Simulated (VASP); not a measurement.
# CuPt (R-3m) in VASP: further runs

CuPt is run at these levels: PBEsol; tasks: single point.

Program: VASP 6.6.1. These are calculated values, not measurements. Logs are shortened: lines on timing, memory, paths and dates and some standing lists are left out, and cuts for length are marked.

## Step 1: The cell of the first run

Symmetry: R-3m, No. 166, trigonal system. The conventional cell has a = 2.727 Å, b = 2.727 Å, c = 12.863 Å, α = 90.00°, β = 90.00°, γ = 120.00°. Cu (site symmetry -3m) has 6 Pt at 2.66 Å and 6 Cu at 2.73 Å within 3.5 Å. Within 3.5 Å of Pt (site symmetry -3m) lie 6 Cu at 2.66 Å and 6 Pt at 2.73 Å.

## Step 2: Single point, PBEsol (13.81 Å³/atom)

Contents of INCAR:

```
SYSTEM = CuPt
ALGO = Fast ; EDIFF = 1E-6
ENCUT = 520 ; GGA = PS
ISIF = 2 ; ISMEAR = 0
LASPH = .True. ; LCHARG = .True.
LELF = .True. ; LREAL = .False.
LVHAR = .True. ; LWAVE = .False.
NBANDS = 18 ; NELM = 80
PREC = Accurate ; SIGMA = 0.1
```

Contents of KPOINTS:

```
k-points
0
Gamma
  18 18 18
  0 0 0
```

Contents of POSCAR:

```
CuPt
1.0
    1.3634526528      0.7871897561      4.2876050634
   -1.3634526528      0.7871897561      4.2876050634
    0.0000000000     -1.5743795122      4.2876050634
Cu Pt
1 1
Direct
    0.0000000000      0.0000000000      0.0000000000
    0.5000000000      0.5000000000      0.5000000000
```

Potentials or basis: VASP PAW PBE potentials, release 64 (Cu, Pt).

Run with:

```
cat potpaw_PBE.64/Cu/POTCAR potpaw_PBE.64/Pt/POTCAR > POTCAR
mpirun -np 1 vasp_std > vasp.out
```

OUTCAR:

```text
SYSTEM = CuPt
   EDIFF = 1E-6
   ENCUT = 520
   GGA = PS
   ISIF = 2
   ISMEAR = 0
   LASPH = .True.
   LREAL = .False.
   NELM = 80
   PREC = Accurate

 ion  position               nearest neighbor table
   1  0.000  0.000  0.000-   2 2.66   2 2.66   2 2.66   2 2.66   2 2.66   2 2.66
   2  0.500  0.500  0.500-   1 2.66   1 2.66   1 2.66   1 2.66   1 2.66   1 2.66

  LATTYP: Found a trigonal (rhomboedric) cell.
 ALAT       =     4.5675188044
 COS(alpha) =     0.8217828763

  Lattice vectors:

 A1 = (   1.3634526528,   0.7871897561,   4.2876050634)
 A2 = (  -1.3634526528,   0.7871897561,   4.2876050634)
 A3 = (   0.0000000000,  -1.5743795122,   4.2876050634)

Analysis of symmetry for initial positions (statically):
=====================================================================
 Subroutine PRICEL returns:
 Original cell was already a primitive cell.

 Routine SETGRP: Setting up the symmetry group for a
 trigonal (rhombohedral) supercell.

 Subroutine GETGRP returns: Found 12 space group operations
 (whereof 12 operations were pure point group operations)
 out of a pool of 12 trial point group operations.

The static configuration has the point symmetry D_3d.

Analysis of symmetry for dynamics (positions and initial velocities):
=====================================================================
 Subroutine PRICEL returns:
 Original cell was already a primitive cell.

 Routine SETGRP: Setting up the symmetry group for a
 trigonal (rhombohedral) supercell.

 Subroutine GETGRP returns: Found 12 space group operations
 (whereof 12 operations were pure point group operations)
 out of a pool of 12 trial point group operations.

The dynamic configuration has the point symmetry D_3d.

 Subroutine INISYM returns: Found 12 space group operations
 (whereof 12 operations are pure point group operations),
 and found     1 'primitive' translations

----------------------------------------------------------------------------------------

                                     Primitive cell

  volume of cell :      27.6112

  direct lattice vectors                    reciprocal lattice vectors
     1.363452653  0.787189756  4.287605063     0.366716071  0.211723622  0.077743479
    -1.363452653  0.787189756  4.287605063    -0.366716071  0.211723622  0.077743479
     0.000000000 -1.574379512  4.287605063     0.000000000 -0.423447245  0.077743479

  length of vectors
     4.567518804  4.567518804  4.567518804     0.430524816  0.430524816  0.430524816

  position of ions in fractional coordinates (direct lattice)
     0.000000000  0.000000000  0.000000000
     0.500000000  0.500000000  0.500000000

  ion indices of the primitive-cell ions
   primitive index   ion index
                 1           1
                 2           2

----------------------------------------------------------------------------------------

 KPOINTS: k-points

Automatic generation of k-mesh.
 Grid dimensions read from file:
 generate k-points for:   18   18   18

 Generating k-lattice:

  Cartesian coordinates                     Fractional coordinates (reciprocal lattice)
     0.020373115  0.011762423  0.004319082     0.055555556 -0.000000000 -0.000000000
    -0.020373115  0.011762423  0.004319082    -0.000000000  0.055555556 -0.000000000
     0.000000000 -0.023524847  0.004319082    -0.000000000 -0.000000000  0.055555556

  Length of vectors
     0.023918045  0.023918045  0.023918045

  Shift w.r.t. Gamma in fractional coordinates (k-lattice)
     0.000000000  0.000000000  0.000000000

 Subroutine IBZKPT returns following result:
 ===========================================

 Found    580 irreducible k-points:

 Following reciprocal coordinates:
            Coordinates               Weight
  0.000000  0.000000  0.000000      1.000000
  0.055556  0.000000 -0.000000      6.000000
  0.111111  0.000000 -0.000000      6.000000
  0.166667  0.000000 -0.000000      6.000000
  0.222222  0.000000  0.000000      6.000000
  0.277778  0.000000 -0.000000      6.000000
[... 16 lines left out ...]
 -0.277778  0.055556  0.000000     12.000000
 -0.222222  0.055556  0.000000     12.000000
 [... further k-points ...]
   k-points           NKPTS =    580   k-points in BZ     NKDIM =    580   number of bands    NBANDS=     18
   number of dos      NEDOS =    301   number of ions     NIONS =      2
   total plane-waves  NPLWV =  46656
   dimension x,y,z NGX =    36 NGY =   36 NGZ =   36
   dimension x,y,z NGXF=    72 NGYF=   72 NGZF=   72
   ions per type =               1   1
   NGX,Y,Z   is equivalent  to a cutoff of  13.10, 13.10, 13.10 a.u.
   NGXF,Y,Z  is equivalent  to a cutoff of  26.21, 26.21, 26.21 a.u.
 SYSTEM =  CuPt
   PREC   = accura    normal or accurate (medium, high low for compatibility)
   ISTART =      0    job   : 0-new  1-cont  2-samecut
   ICHARG =      2    charge: 1-file 2-atom 10-const
   ISPIN  =      1    spin polarized calculation?
   LNONCOLLINEAR =      F non collinear calculations
   LSORBIT =      F    spin-orbit coupling
   LASPH  =      T    aspherical Exc in radial PAW
   ENCUT  =  520.0 eV  38.22 Ry    6.18 a.u.   8.49  8.49  8.49*2*pi/ulx,y,z
   NELM   =     80;   NELMIN=  2; NELMDL= -5     # of ELM steps
   EDIFF  = 0.1E-05   stopping-criterion for ELM
   LREAL  =      F    real-space projection
   EDIFFG = 0.1E-04   stopping-criterion for IOM
   NSW    =      0    number of steps for IOM
   IBRION =     -1    ionic relax: 0-MD 1-quasi-New 2-CG
   NFREE  =      0    steps in history (QN), initial steepest desc. (CG)
   ISIF   =      2    stress and relaxation
   ISYM   =      2    0-nonsym 1-usesym 2-fastsym
   POTIM  = 0.5000    time-step for ionic-motion
   TEBEG  =    0.0;   TEEND  =   0.0 temperature during run
   PSTRESS=    0.0 pullay stress
   NELECT =      21.0000    total number of electrons
   NUPDOWN=      -1.0000    fix difference up-down
   EMIN   =  10.00;   EMAX   =-10.00  energy-range for DOS
   EFERMI =   0.00;   METHOD = LEGACY
   ISMEAR =     0;   SIGMA  =   0.10  broadening in eV -4-tet -1-fermi 0-gaus
   EFERMI_NEDOS =   21; number of points for ismear=-14 and -15
   IALGO  =     68    algorithm
   IMIX   =      4    mixing-type and parameters
     AMIX     =   0.40;   BMIX     =  1.00
     AMIX_MAG =   1.60;   BMIX_MAG =  1.00
  volume/ion in A,a.u.               =      13.81        93.16
  Fermi-wavevector in a.u.,A,eV,Ry     =   1.494351  2.823915 30.382984  2.233086
  Thomas-Fermi vector in A             =   2.606635
   LORBIT       =      0    0 simple, 1 ext, 2 COOP (PROOUT), +10 PAW based schemes
   GGA     = PS    functional components
   LHFCALC =     F    Hartree Fock is set to
   AEXX    =    0.0000 exact exchange contribution
   IVDW    =     0    specifies the selected vdW correction
   LEPSILON=     F    determine dielectric tensor
   LRPA    =     F    only Hartree local field effects (RPA)
 non-spin polarized calculation
 RMM-DIIS sequential band-by-band and
 Gauss-broadening in eV      SIGMA  =   0.10
  energy-cutoff  :      520.00
  volume of cell :       27.61
 maximum number of plane-waves:       757
 NGX is ok and might be reduce to    36
   NGX = 17   NGY = 17   NGZ = 17

 number of electron      20.9999996 magnetization

 Free energy of the ion-electron system (eV)
  ---------------------------------------------------
  ext. energy  EPLUGINS =         0.00000000
  ---------------------------------------------------
  free energy    TOTEN  =       -11.56936647 eV

  energy without entropy =      -11.56215663  energy(sigma->0) =      -11.56576155

 E-fermi :   8.9204     XC(G=0): -13.1278

 val. band max:        8.9181826539   @ k =   0.5000   0.2222   0.1111
 cond. band min:       8.9248315827   @ k =  -0.3889   0.3889   0.3889
 fundamental gap:      0.0066489288
 Fermi energy:         8.9204035047

 k-point     1 :       0.0000    0.0000    0.0000
  band No.  band energies     occupation
      1      -0.6767      2.00000
      2       2.7897      2.00000
      3       5.3054      2.00000
      4       5.3054      2.00000
      5       6.2200      2.00000
      6       6.2200      2.00000
[... 10 lines left out ...]
     17      27.5277      0.00000
     18      31.6197      0.00000

 k-point     2 :       0.0556    0.0000   -0.0000
  band No.  band energies     occupation
      1      -0.5644      2.00000
      2       2.8687      2.00000
      3       5.2440      2.00000
      4       5.3835      2.00000
      5       6.1692      2.00000
      6       6.2409      2.00000
[... 10 lines left out ...]
     17      27.3786      0.00000
     18      30.8035      0.00000

 k-point     3 :       0.1111    0.0000   -0.0000
  band No.  band energies     occupation
      1      -0.2350      2.00000
      2       3.0953      2.00000
      3       5.0798      2.00000
      4       5.6074      2.00000
      5       5.9970      2.00000
      6       6.3034      2.00000
[... 10 lines left out ...]
     17      27.2151      0.00000
     18      29.3429      0.00000

 k-point     4 :       0.1667    0.0000   -0.0000
  band No.  band energies     occupation
      1       0.2866      2.00000
      2       3.4236      2.00000
      3       4.8838      2.00000
      4       5.6632      2.00000
      5       5.9360      2.00000
      6       6.4130      2.00000
[... 375 lines left out ...]
      4       5.6513      2.00000
      5       6.0157      2.00000
      6       6.1723      2.00000
[... 10 lines left out ...]
     17      25.0729      0.00000
     18      26.3993      0.00000

 k-point    23 :      -0.2778    0.0556    0.0000
  band No.  band energies     occupation
      1       2.0310      2.00000
      2       3.8317      2.00000
      3       4.5545      2.00000
      4       5.2903      2.00000
      5       6.1131      2.00000
      6       6.2544      2.00000
[... 10 lines left out ...]
     17      25.9067      0.00000
     18      27.1965      0.00000

 k-point    24 :      -0.2222    0.0556    0.0000
  band No.  band energies     occupation
      1       1.3525      2.00000
      2       3.8316      2.00000
      3       4.8002      2.00000
      4       5.0069      2.00000
      5       6.2516      2.00000
      6       6.2731      2.00000
[... 10 lines left out ...]
     17      26.6317      0.00000
     18      27.7483      0.00000

 [... further k-points ...]

------------------------ aborting loop because EDIFF is reached ----------------------------------------

  FORCE on cell =-STRESS in cart. coord.  units (eV):
  Direction    XX          YY          ZZ          XY          YZ          ZX
  --------------------------------------------------------------------------------------
  -------------------------------------------------------------------------------------
  Total       -1.0396825     -1.0396825     -0.9873537      0.0000000     -0.0000000      0.0000000
  in kB      -60.3289540    -60.3289540    -57.2925047      0.0000000     -0.0000000      0.0000000
  external PRESSURE =     -59.3168042 kB  Pullay stress =       0.0000000 kB

 VOLUME and BASIS-vectors are now :
 -----------------------------------------------------------------------------
  energy-cutoff  :      520.00
  volume of cell :       27.61
      direct lattice vectors                 reciprocal lattice vectors
     1.363452653  0.787189756  4.287605063     0.366716071  0.211723622  0.077743479
    -1.363452653  0.787189756  4.287605063    -0.366716071  0.211723622  0.077743479
     0.000000000 -1.574379512  4.287605063     0.000000000 -0.423447245  0.077743479

 POSITION                                       TOTAL-FORCE (eV/Angst)
 -----------------------------------------------------------------------------------
      0.00000      0.00000      0.00000        -0.000000     -0.000000      0.000000
      0.00000      0.00000      6.43141         0.000000      0.000000     -0.000000
 -----------------------------------------------------------------------------------
    total drift:                                0.000000      0.000000      0.000000

  FREE ENERGIE OF THE ION-ELECTRON SYSTEM (eV)
  ---------------------------------------------------
  free  energy   TOTEN  =       -11.5693664737 eV

  energy  without entropy=      -11.5621566328  energy(sigma->0) =      -11.56576155
```

Wall time 5.4 min (1 thread of Intel Xeon 6975P-C (Granite Rapids), shared host); peak memory 0.46 GiB.

What came out:

```yaml
Free_energy: -11.5694 eV
Pressure: -5.9 GPa
Band_gap_on_the_k_mesh: zero (an odd number of electrons rules out a gap without spin polarisation)
```

Caveat: the cell stands under tension; the PAW data sets were made with another functional, which shifts forces and pressure a little; spin-orbit coupling is left out, which moves the levels of the heavy elements.

## Step 3: Single point, PBEsol (14.21 Å³/atom)

This run uses another cell than the first one, of 14.21 Å³/atom.

Contents of INCAR:

```
SYSTEM = CuPt
ALGO = Fast
EDIFF = 1E-7
ENCUT = 520
GGA = PS
ISIF = 2
ISMEAR = 0
LASPH = .TRUE.
LCHARG = .FALSE.
LREAL = .FALSE.
LWAVE = .FALSE.
NBANDS = 18
NELM = 100
PREC = Accurate
SIGMA = 0.1
```

Contents of KPOINTS:

```
k-points
0
G
  18 18 18
  0 0 0
```

Contents of POSCAR:

```
CuPt
1.0
    1.3756152766      0.7942118502      4.3348049232
   -1.3756152766      0.7942118502      4.3348049232
    0.0000000000     -1.5884237004      4.3348049232
Cu Pt
1 1
Direct
    0.0000000000      0.0000000000      0.0000000000
    0.5000000000      0.5000000000      0.5000000000
```

Potentials or basis: VASP PAW PBE potentials, release 64 (Cu, Pt).

Run with:

```
cat potpaw_PBE.64/Cu/POTCAR potpaw_PBE.64/Pt/POTCAR > POTCAR
mpirun -np 1 vasp_std > vasp.out
```

Wall time 6.8 min (1 thread of Intel Xeon 6975P-C (Granite Rapids), shared host); peak memory 0.47 GiB.

The run converged. Its results:

```
Free energy            : -11.5258 eV
Pressure               : -11.1 GPa
Band gap on the k mesh : zero (an odd number of electrons rules out a gap without spin polarisation)
```

Stress tensor (GPa, compression positive):
```
-11.20   0.00   0.00
  0.00 -11.20   0.00
  0.00   0.00 -10.88
```

Levels at points of the mesh, in eV from the Fermi level:
| k point | band 7 | band 8 | band 9 | band 10 | band 11 | band 12 | band 13 | band 14 | band 15 | band 16 |
| --- | --- | --- | --- | --- | --- | --- | --- | --- | --- | --- |
| (0.00, 0.00, 0.00) | -2.47 | -1.64 | -1.64 | -0.34 | -0.34 | -0.09 | 5.44 | 15.44 | 18.38 | 18.38 |
| (0.50, 0.00, 0.00) | -1.97 | -1.76 | -1.31 | 0.47 | 0.96 | 3.28 | 6.24 | 8.37 | 11.60 | 14.70 |
| (0.50, 0.50, 0.00) | -1.02 | -0.51 | -0.46 | -0.18 | 0.49 | 1.86 | 4.95 | 8.10 | 11.36 | 12.06 |
| (0.50, 0.50, 0.50) | -2.25 | -2.25 | -1.77 | -1.77 | -0.95 | -0.95 | 12.02 | 15.03 | 15.86 | 20.55 |

Caveat: the cell stands under tension; the PAW data sets were made with another functional, which shifts forces and pressure a little; spin-orbit coupling is left out, which moves the levels of the heavy elements.
